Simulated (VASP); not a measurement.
A run of VASP 6.6.1:

File INCAR:

```
SYSTEM = NiPt
ALGO = Normal
EDIFF = 1E-7
ENCUT = 520
GGA = PE
ISIF = 2
ISMEAR = -1
ISPIN = 2
LASPH = .TRUE.
LCHARG = .TRUE.
LELF = .TRUE.
LMAXMIX = 4
LORBIT = 11
LREAL = .FALSE.
LVHAR = .TRUE.
LWAVE = .FALSE.
MAGMOM = 0 1
NBANDS = 21
NELM = 120
PREC = Accurate
SIGMA = 0.05
```

File KPOINTS:

```
k-points
0
G
  11 11 11
  0 0 0
```

The input POSCAR:

```
NiPt
1.0
    1.3535998424      0.7815012334      4.2296453483
   -1.3535998424      0.7815012334      4.2296453483
    0.0000000000     -1.5630024668      4.2296453483
Pt Ni
1 1
Direct
    0.4818070000      0.5124070000      0.5031530000
    0.0139540000     -0.0081500000     -0.0108820000
```

Potentials or basis: VASP PAW PBE potentials, release 64 (Pt, Ni).

Run with:

```bash
$ cat potpaw_PBE.64/Pt/POTCAR potpaw_PBE.64/Ni/POTCAR > POTCAR
$ mpirun -np 1 vasp_std > vasp.out
```

Hardware: 1 thread of AMD EPYC 9R45 96-Core Processor (Zen 5) (shared host).

Problem. How long does it take, and how much memory?

Solution. Wall time 20 min on 1 thread of AMD EPYC 9R45 96-Core Processor (Zen 5), on a shared host, peak memory 0.68 GiB. Counts: scf iterations 17, k points 666.
